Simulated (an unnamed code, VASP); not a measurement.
# MoP: VASP beside the unnamed code, part 2 of 2

Wanted: the spread between two codes on one cell, functional and k mesh.  The cell comes out of the VASP series on this material, whose earlier steps may have relaxed, scaled or displaced it; both programs get it as it stands.

VASP 6.6.1 and the unnamed code.

So far. Step 2 (unnamed code: single point, PBEsol): The run ends at a pressure of 0.17 GPa.

**6. VASP: band structure, PBEsol, spin-orbit coupling**

Level of this step: PBEsol, spin-orbit coupling; plane waves and PAW (Mo_sv, P) (VASP).

The same cell, functional, mesh and smearing now go to VASP, with its own data sets and cutoff.

INCAR reads:

```
SYSTEM = MoP
PREC = Accurate
ENCUT = 400
EDIFF = 1E-06
NELM = 100
ISMEAR = 0
SIGMA = 0.05
LREAL = .FALSE.
ALGO = Normal
GGA = PS
LNONCOLLINEAR = .TRUE.
MAGMOM = 0 0 0 0 0 0
NBANDS = 30
GGA_COMPAT = .FALSE.
LASPH = .TRUE.
LSORBIT = .TRUE.
LMAXMIX = 4
LORBIT = 11
LWAVE = .FALSE.
LCHARG = .FALSE.
KPAR = 2
```

POSCAR reads:

```
MoP
1.0
    3.1992169791      0.0000000000      0.0000000000
   -1.5996084895      2.7706031761      0.0000000000
    0.0000000000      0.0000000000      3.1824199546
Mo P
1 1
Direct
    0.0000000000      0.0000000000      0.0000000000
    0.3333333333      0.6666666667      0.5000000000
```

KPOINTS reads:

```
Automatic mesh
0
Gamma
7 7 6
0 0 0
```

KPOINTS_OPT reads:

```
Line mode
16
Line-mode
Reciprocal
  0.00000000   0.00000000   0.00000000 GAMMA
  0.50000000   0.00000000   0.00000000 M

  0.50000000   0.00000000   0.00000000 M
  0.33333333   0.33333333   0.00000000 K

  0.33333333   0.33333333   0.00000000 K
  0.00000000   0.00000000   0.00000000 GAMMA

  0.00000000   0.00000000   0.00000000 GAMMA
  0.00000000   0.00000000   0.50000000 A

  0.00000000   0.00000000   0.50000000 A
  0.50000000   0.00000000   0.50000000 L

  0.50000000   0.00000000   0.50000000 L
  0.33333333   0.33333333   0.50000000 H

  0.33333333   0.33333333   0.50000000 H
  0.00000000   0.00000000   0.50000000 A

  0.50000000   0.00000000   0.50000000 L
  0.50000000   0.00000000   0.00000000 M

  0.33333333   0.33333333   0.00000000 K
  0.33333333   0.33333333   0.50000000 H
```

The projector-augmented-wave data sets are Mo_sv and P (PBE family, release 64).

Run with:

```bash
$ mpirun -np 2 vasp_ncl
```

Numbers of over 12 decimals in the logs are rounded to 6 here.

The program printed:

```text
[banner, memory and clock lines left out]
running    2 mpi-ranks, on    1 nodes
[...]
[... a notice as in an earlier step ...]

 LDA part: xc-table for (Slater+PW92), standard interpolation
 POSCAR, INCAR and KPOINTS ok, starting setup
[...]
entering main loop
       N       E                     dE             d eps       ncg     rms          rms(c)
DAV:   1     0.133181601878E+03    0.13318E+03   -0.90669E+03  2928   0.103E+03
DAV:   2    -0.159186163924E+02   -0.14910E+03   -0.14453E+03  3264   0.332E+02
DAV:   3    -0.201732660732E+02   -0.42546E+01   -0.41949E+01  3582   0.530E+01
DAV:   4    -0.202067299793E+02   -0.33464E-01   -0.33447E-01  3232   0.484E+00
[...]
DAV:  11    -0.191584527304E+02    0.45327E-05   -0.70818E-05  3220   0.868E-02    0.215E-02
DAV:  12    -0.191584516299E+02    0.11005E-05   -0.47584E-06  3132   0.213E-02    0.502E-03
DAV:  13    -0.191584515832E+02    0.46623E-07   -0.13269E-07  1656   0.310E-03
   1 F= -.19158452E+02 E0= -.19157623E+02  d E =-.165662E-02  mag=    -0.0000    -0.0000    -0.0000
 Start KPOINTS_OPT (optional k-point list driver)
k-point batch [1-48\144]
       N       E                     dE             ncg
DAV:   1    -0.519106177472E+00   -0.17989E+05     2920
DAV:   2    -0.743377022429E+04   -0.74333E+04     3354
DAV:   3    -0.762943196934E+04   -0.19566E+03     3474
DAV:   4    -0.763106723745E+04   -0.16353E+01     3204
DAV:   5    -0.763108424462E+04   -0.17007E-01     3394
DAV:   6    -0.763108450612E+04   -0.26150E-03     3304
DAV:   7    -0.763108451096E+04   -0.48367E-05     3122
DAV:   8    -0.763108451111E+04   -0.15281E-06     2372
[...]
k-point batch [97-144\144]
       N       E                     dE             ncg
DAV:   1    -0.404444436466E+03   -0.32047E+05     2928
DAV:   2    -0.750427589172E+04   -0.70998E+04     3312
DAV:   3    -0.769050131016E+04   -0.18623E+03     3528
DAV:   4    -0.769196575716E+04   -0.14644E+01     3136
DAV:   5    -0.769198151356E+04   -0.15756E-01     3340
DAV:   6    -0.769198178149E+04   -0.26793E-03     3256
DAV:   7    -0.769198178609E+04   -0.45998E-05     2986
DAV:   8    -0.769198178625E+04   -0.15763E-06     1996
```

OUTCAR, selected parts (step 6):

```text
  Total        0.1418795      0.1418795     -0.2733222      0.0000000      0.0000000      0.0000000
  in kB        8.0585086      8.0585086    -15.5242242      0.0000000      0.0000000      0.0000000
  external PRESSURE =       0.1975977 kB  Pullay stress =       0.0000000 kB

 POSITION                                       TOTAL-FORCE (eV/Angst)
 -----------------------------------------------------------------------------------
      0.00000      0.00000      0.00000         0.000000     -0.000000      0.000000
     -0.00000      1.84707      1.59121        -0.000000      0.000000      0.000000
 -----------------------------------------------------------------------------------
    total drift:                               -0.000000      0.000000      0.000000

  FREE ENERGIE OF THE ION-ELECTRON SYSTEM (eV)
  ---------------------------------------------------
  free  energy   TOTEN  =       -19.1584515832 eV

  energy  without entropy=      -19.1567949643  energy(sigma->0) =      -19.15762327

 magnetization (x)
# of ion       s       p       d       tot
------------------------------------------
    1        0.000  -0.000   0.000   0.000
    2        0.000   0.000   0.000   0.000
--------------------------------------------------
tot          0.000  -0.000   0.000   0.000

 magnetization (y)
# of ion       s       p       d       tot
------------------------------------------
    1       -0.000   0.000   0.000  -0.000
    2        0.000   0.000   0.000   0.000
--------------------------------------------------
tot         -0.000   0.000   0.000  -0.000

 magnetization (z)
# of ion       s       p       d       tot
------------------------------------------
    1        0.000   0.000   0.000   0.000
    2        0.000  -0.000   0.000  -0.000
--------------------------------------------------
tot          0.000  -0.000   0.000  -0.000

[... 1 part as in an earlier step ...]

[... 2 further parts left out ...]
[key lines of the parts left out:]
E-fermi :  12.0082
```

The k-mesh is coarse for a metal.

The run ends at a pressure of 0.02 GPa.

**7. Comparison**

What differs besides the data sets and the points named for the pairs above, as far as they apply: spin-orbit coupling enters by fully relativistic files in the unnamed code and inside the spheres in VASP. Total energies have different zeros and are not compared.

Compared:

```tsv
quantity	unnamed code	VASP	difference
pressure (GPa)	0.12	0.02	+0.10
```

Levels from 3 eV below to 2 eV above the Fermi level differ by 3 meV r.m.s. and 7 meV at most; each VASP level is matched to the nearest of the unnamed code, which flatters the figure a little. The unnamed code's pressure holds a Pulay correction of 0.04 GPa; VASP's holds none.

**8. What came out**

* difference in pressure (single point, PBEsol): 0.12 GPa
* r.m.s. difference of levels near the Fermi level (band structure, PBEsol, spin-orbit coupling): 2.9 meV

The difference in pressure is 0.12 GPa (single point, PBEsol), within the 1 GPa picked in this series as the mark of a large difference. Differences of this kind measure data sets and numerical settings, not the functional's error against experiment.

[Lines on the potential files, build, host, timing and source positions are cut from VASP's logs without a mark.]

[Logs are printed without paths, hosts, clocks, repeated set-up lines and the standing remarks that a program may print on its own settings, such as how far it seeks lower states.]

[Hosts, paths, dates, database ids (printed as entryN), source tags and the programs' standing remarks are cut or masked in the printed files.]
